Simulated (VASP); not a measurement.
# La3InN (Pm-3m) in VASP: single point with PBEsol

Aim: the single point of La3InN with PBEsol.

All numbers are computed with VASP 6.6.1; they aren't measurements. Logs are shortened: lines on timing, memory, paths and dates and some standing lists are left out, and cuts for length are marked.

## 1. The cell of the first run

Symmetry: Pm-3m, No. 221, cubic system. Conventional cell: a = 5.020 Å, b = 5.020 Å, c = 5.020 Å, α = 90.00°, β = 90.00°, γ = 90.00°. La (site symmetry 4/mmm) has 2 N at 2.51 Å within 3.3 Å. In (site symmetry m-3m) has 12 La at 3.55 Å and 8 N at 4.35 Å within 4.7 Å. Within 3.3 Å of N (site symmetry m-3m) lie 6 La at 2.51 Å.

## 2. Single point, PBEsol

File POSCAR:

```
La3InN
1.0
    5.0203039665      0.0000000000      0.0000000000
    0.0000000000      5.0203039665      0.0000000000
    0.0000000000      0.0000000000      5.0203039665
La In N
3 1 1
Direct
    0.5000000000      0.5000000000      0.0000000000
    0.0000000000      0.5000000000      0.5000000000
    0.5000000000      0.0000000000      0.5000000000
    0.0000000000      0.0000000000      0.0000000000
    0.5000000000      0.5000000000      0.5000000000
```

File INCAR.step1:

```
SYSTEM = La3InN
ALGO = Normal
EDIFF = 1E-6
ENCUT = 520
GGA = PS
ISIF = 2
ISMEAR = -1
LASPH = .True.
LCHARG = .True.
LMAXMIX = 6
LREAL = .False.
LWAVE = .False.
NBANDS = 34
NELM = 80
PREC = Accurate
SIGMA = 0.1
```

File KPOINTS.step1:

```
k-points
0
Gamma
  5 5 5
  0 0 0
```

File INCAR.step2:

```
SYSTEM = La3InN
ALGO = Normal
EDIFF = 1E-6
ENCUT = 520
GGA = PS
ICHARG = 11
ISIF = 2
ISMEAR = -5
LASPH = .True.
LCHARG = .False.
LMAXMIX = 6
LORBIT = 10
LREAL = .False.
LWAVE = .False.
NEDOS = 2001
NELM = 80
PREC = Accurate
SIGMA = 0.1
```

File KPOINTS.step2:

```
k-points
0
Gamma
  8 8 8
  0 0 0
```

Potentials or basis: VASP PAW PBE potentials, release 64 (La, In_d, N).

The run is started by

```console
> cat potpaw_PBE.64/La/POTCAR potpaw_PBE.64/In_d/POTCAR potpaw_PBE.64/N/POTCAR > POTCAR
> cp INCAR.step1 INCAR
> cp KPOINTS.step1 KPOINTS
> mpirun -np 1 vasp_std > vasp.out
> cp INCAR.step2 INCAR
> cp KPOINTS.step2 KPOINTS
> mpirun -np 1 vasp_std > vasp.out
```

OUTCAR:

```text
SYSTEM = La3InN
   EDIFF = 1E-6
   ENCUT = 520
   GGA = PS
   ICHARG = 11
   ISIF = 2
   ISMEAR = -5
   LASPH = .True.
   LORBIT = 10
   LREAL = .False.
   NELM = 80
   PREC = Accurate

 ion  position               nearest neighbor table
   1  0.500  0.500  0.000-   5 2.51   5 2.51   4 3.55   2 3.55   2 3.55   3 3.55   3 3.55   3 3.55
                             4 3.55   3 3.55   2 3.55   4 3.55   2 3.55   4 3.55
   2  0.000  0.500  0.500-   5 2.51   5 2.51   4 3.55   1 3.55   1 3.55   4 3.55   3 3.55   4 3.55
                             4 3.55   1 3.55   3 3.55   3 3.55   1 3.55   3 3.55
   3  0.500  0.000  0.500-   5 2.51   5 2.51   4 3.55   1 3.55   1 3.55   4 3.55   1 3.55   2 3.55
                             2 3.55   1 3.55   2 3.55   4 3.55   4 3.55   2 3.55
   4  0.000  0.000  0.000-   1 3.55   2 3.55   3 3.55   2 3.55   3 3.55   1 3.55   2 3.55   2 3.55
                             1 3.55   3 3.55   3 3.55   1 3.55
   5  0.500  0.500  0.500-   1 2.51   2 2.51   3 2.51   1 2.51   3 2.51   2 2.51

  LATTYP: Found a simple cubic cell.
 ALAT       =     5.0203039665

  Lattice vectors:

 A1 = (   5.0203039665,   0.0000000000,   0.0000000000)
 A2 = (   0.0000000000,   5.0203039665,   0.0000000000)
 A3 = (   0.0000000000,   0.0000000000,   5.0203039665)

Analysis of symmetry for initial positions (statically):
=====================================================================
 Subroutine PRICEL returns:
 Original cell was already a primitive cell.

 Routine SETGRP: Setting up the symmetry group for a
 simple cubic supercell.

 Subroutine GETGRP returns: Found 48 space group operations
 (whereof 48 operations were pure point group operations)
 out of a pool of 48 trial point group operations.

The static configuration has the point symmetry O_h .

Analysis of symmetry for dynamics (positions and initial velocities):
=====================================================================
 Subroutine PRICEL returns:
 Original cell was already a primitive cell.

 Routine SETGRP: Setting up the symmetry group for a
 simple cubic supercell.

 Subroutine GETGRP returns: Found 48 space group operations
 (whereof 48 operations were pure point group operations)
 out of a pool of 48 trial point group operations.

The dynamic configuration has the point symmetry O_h .

 Subroutine INISYM returns: Found 48 space group operations
 (whereof 48 operations are pure point group operations),
 and found     1 'primitive' translations

----------------------------------------------------------------------------------------

                                     Primitive cell

  volume of cell :     126.5290

  direct lattice vectors                    reciprocal lattice vectors
     5.020303967  0.000000000  0.000000000     0.199191126  0.000000000  0.000000000
     0.000000000  5.020303967  0.000000000     0.000000000  0.199191126  0.000000000
     0.000000000  0.000000000  5.020303967     0.000000000  0.000000000  0.199191126

  length of vectors
     5.020303967  5.020303967  5.020303967     0.199191126  0.199191126  0.199191126

  position of ions in fractional coordinates (direct lattice)
     0.500000000  0.500000000  0.000000000
     0.000000000  0.500000000  0.500000000
     0.500000000  0.000000000  0.500000000
     0.000000000  0.000000000  0.000000000
     0.500000000  0.500000000  0.500000000

  ion indices of the primitive-cell ions
   primitive index   ion index
                 1           1
                 2           2
                 3           3
                 4           4
                 5           5

----------------------------------------------------------------------------------------

 KPOINTS: k-points

Automatic generation of k-mesh.
 Grid dimensions read from file:
 generate k-points for:    8    8    8

 Generating k-lattice:

  Cartesian coordinates                     Fractional coordinates (reciprocal lattice)
     0.024898891  0.000000000  0.000000000     0.125000000  0.000000000  0.000000000
     0.000000000  0.024898891  0.000000000     0.000000000  0.125000000  0.000000000
     0.000000000  0.000000000  0.024898891     0.000000000  0.000000000  0.125000000

  Length of vectors
     0.024898891  0.024898891  0.024898891

  Shift w.r.t. Gamma in fractional coordinates (k-lattice)
     0.000000000  0.000000000  0.000000000

 TETIRR: Found    250 inequivalent tetrahedra from     3072

 Subroutine IBZKPT returns following result:
 ===========================================

 Found     35 irreducible k-points:

 Following reciprocal coordinates:
            Coordinates               Weight
  0.000000  0.000000  0.000000      1.000000
  0.125000  0.000000  0.000000      6.000000
  0.250000  0.000000  0.000000      6.000000
  0.375000  0.000000  0.000000      6.000000
  0.500000  0.000000  0.000000      3.000000
  0.125000  0.125000  0.000000     12.000000
[... 16 lines left out ...]
  0.375000  0.375000  0.125000     24.000000
  0.500000  0.375000  0.125000     24.000000
 [... further k-points ...]
   k-points           NKPTS =     35   k-points in BZ     NKDIM =     35   number of bands    NBANDS=     30
   number of dos      NEDOS =   2001   number of ions     NIONS =      5
   total plane-waves  NPLWV =  64000
   dimension x,y,z NGX =    40 NGY =   40 NGZ =   40
   dimension x,y,z NGXF=    80 NGYF=   80 NGZF=   80
   ions per type =               3   1   1
   NGX,Y,Z   is equivalent  to a cutoff of  13.25, 13.25, 13.25 a.u.
   NGXF,Y,Z  is equivalent  to a cutoff of  26.49, 26.49, 26.49 a.u.
 SYSTEM =  La3InN
   PREC   = accura    normal or accurate (medium, high low for compatibility)
   ISTART =      0    job   : 0-new  1-cont  2-samecut
   ICHARG =     11    charge: 1-file 2-atom 10-const
   ISPIN  =      1    spin polarized calculation?
   LNONCOLLINEAR =      F non collinear calculations
   LSORBIT =      F    spin-orbit coupling
   LASPH  =      T    aspherical Exc in radial PAW
   ENCUT  =  520.0 eV  38.22 Ry    6.18 a.u.   9.33  9.33  9.33*2*pi/ulx,y,z
   NELM   =     80;   NELMIN=  2; NELMDL=  0     # of ELM steps
   EDIFF  = 0.1E-05   stopping-criterion for ELM
   LREAL  =      F    real-space projection
   EDIFFG = 0.1E-04   stopping-criterion for IOM
   NSW    =      0    number of steps for IOM
   IBRION =     -1    ionic relax: 0-MD 1-quasi-New 2-CG
   NFREE  =      0    steps in history (QN), initial steepest desc. (CG)
   ISIF   =      2    stress and relaxation
   ISYM   =      2    0-nonsym 1-usesym 2-fastsym
   POTIM  = 0.5000    time-step for ionic-motion
   TEBEG  =    0.0;   TEEND  =   0.0 temperature during run
   PSTRESS=    0.0 pullay stress
   NELECT =      51.0000    total number of electrons
   NUPDOWN=      -1.0000    fix difference up-down
   EMIN   =  10.00;   EMAX   =-10.00  energy-range for DOS
   EFERMI =   0.00;   METHOD = LEGACY
   ISMEAR =    -5;   SIGMA  =   0.10  broadening in eV -4-tet -1-fermi 0-gaus
   EFERMI_NEDOS =   21; number of points for ismear=-14 and -15
   IALGO  =     38    algorithm
   IMIX   =      4    mixing-type and parameters
     AMIX     =   0.40;   BMIX     =  1.00
     AMIX_MAG =   1.60;   BMIX_MAG =  1.00
  volume/ion in A,a.u.               =      25.31       170.77
  Fermi-wavevector in a.u.,A,eV,Ry     =   1.209302  2.285250 19.897324  1.462412
  Thomas-Fermi vector in A             =   2.344884
   LORBIT       =     10    0 simple, 1 ext, 2 COOP (PROOUT), +10 PAW based schemes
   GGA     = PS    functional components
   LHFCALC =     F    Hartree Fock is set to
   AEXX    =    0.0000 exact exchange contribution
   IVDW    =     0    specifies the selected vdW correction
   LEPSILON=     F    determine dielectric tensor
   LRPA    =     F    only Hartree local field effects (RPA)
 non-spin polarized calculation
 Fermi weights with tetrahedron method with Bloechl corrections
  energy-cutoff  :      520.00
  volume of cell :      126.53
 maximum number of plane-waves:      3448
 NGX is ok and might be reduce to    40

 number of electron      51.0000012 magnetization

 Free energy of the ion-electron system (eV)
  ---------------------------------------------------
  ext. energy  EPLUGINS =         0.00000000
  ---------------------------------------------------
  free energy    TOTEN  =       -32.24595200 eV

  energy without entropy =      -32.24595200  energy(sigma->0) =      -32.24595200

 E-fermi :   8.6779     XC(G=0): -10.4845

 val. band max:        8.5741212371   @ k =   0.2500   0.2500   0.1250
 cond. band min:       8.6818035904   @ k =   0.2500   0.2500   0.0000
 fundamental gap:      0.1076823533
 Fermi energy:         8.6779477947

 k-point     1 :       0.0000    0.0000    0.0000
  band No.  band energies     occupation
      1     -23.8374      2.00000
      2     -23.4408      2.00000
      3     -23.4408      2.00000
      4      -8.2961      2.00000
      5      -8.2961      2.00000
      6      -8.2961      2.00000
[... 22 lines left out ...]
     29       9.6728      0.00000
     30       9.6728      0.00000

 k-point     2 :       0.1250    0.0000    0.0000
  band No.  band energies     occupation
      1     -23.8244      2.00000
      2     -23.4543      2.00000
      3     -23.4406      2.00000
      4      -8.2980      2.00000
      5      -8.2677      2.00000
      6      -8.2677      2.00000
[... 22 lines left out ...]
     29       9.5998      0.00000
     30       9.5998      0.00000

 k-point     3 :       0.2500    0.0000    0.0000
  band No.  band energies     occupation
      1     -23.7881      2.00000
      2     -23.4915      2.00000
      3     -23.4400      2.00000
      4      -8.2963      2.00000
      5      -8.1913      2.00000
      6      -8.1913      2.00000
[... 682 lines left out ...]
     29      10.0471      0.00000
     30      10.5923      0.00000

 k-point    24 :       0.5000    0.3750    0.1250
  band No.  band energies     occupation
      1     -23.6197      2.00000
      2     -23.5699      2.00000
      3     -23.5243      2.00000
      4      -9.2501      2.00000
      5      -8.0549      2.00000
      6      -7.7098      2.00000
[... 22 lines left out ...]
     29      10.0514      0.00000
     30      10.3240      0.00000

 [... further k-points ...]

------------------------ aborting loop because EDIFF is reached ----------------------------------------

  FORCE on cell =-STRESS in cart. coord.  units (eV):
  Direction    XX          YY          ZZ          XY          YZ          ZX
  --------------------------------------------------------------------------------------
  -------------------------------------------------------------------------------------
  Total        1.4966904      1.4966904      1.4966904      0.0000000      0.0000000     -0.0000000
  in kB       18.9518898     18.9518898     18.9518898      0.0000000      0.0000000     -0.0000000
  external PRESSURE =      18.9518898 kB  Pullay stress =       0.0000000 kB

 VOLUME and BASIS-vectors are now :
 -----------------------------------------------------------------------------
  energy-cutoff  :      520.00
  volume of cell :      126.53
      direct lattice vectors                 reciprocal lattice vectors
     5.020303967  0.000000000  0.000000000     0.199191126  0.000000000  0.000000000
     0.000000000  5.020303967  0.000000000     0.000000000  0.199191126  0.000000000
     0.000000000  0.000000000  5.020303967     0.000000000  0.000000000  0.199191126

 POSITION                                       TOTAL-FORCE (eV/Angst)
 -----------------------------------------------------------------------------------
      2.51015      2.51015      0.00000         0.000000      0.000000      0.000000
      0.00000      2.51015      2.51015         0.000000      0.000000      0.000000
      2.51015      0.00000      2.51015         0.000000      0.000000      0.000000
      0.00000      0.00000      0.00000         0.000000      0.000000      0.000000
      2.51015      2.51015      2.51015         0.000000      0.000000      0.000000
 -----------------------------------------------------------------------------------
    total drift:                                0.000000      0.000000     -0.000000

  FREE ENERGIE OF THE ION-ELECTRON SYSTEM (eV)
  ---------------------------------------------------
  free  energy   TOTEN  =       -32.2459519984 eV

  energy  without entropy=      -32.2459519984  energy(sigma->0) =      -32.24595200

 total charge

# of ion       s       p       d       f       tot
--------------------------------------------------
    1        2.058   5.605   0.840   0.155   8.659
    2        2.058   5.605   0.840   0.155   8.659
    3        2.058   5.605   0.840   0.155   8.659
    4        0.895   0.781   9.810   0.000  11.486
    5        1.263   2.382   0.000   0.000   3.645
--------------------------------------------------
tot          8.333  19.979  12.331   0.465  41.108
```

Wall time 3.1 min (1 thread of Intel Xeon Platinum 8259CL at 2.50GHz (Skylake/Cascade Lake), shared host); peak memory 0.33 GiB.

What came out:

```yaml
Valence_electrons_inside_the_program's_atomic_spheres: La 8.66; In 11.49; N 3.65
```

Caveat: the PAW data sets were made with another functional, which shifts forces and pressure a little; spin-orbit coupling is left out, which moves the levels of the heavy elements.
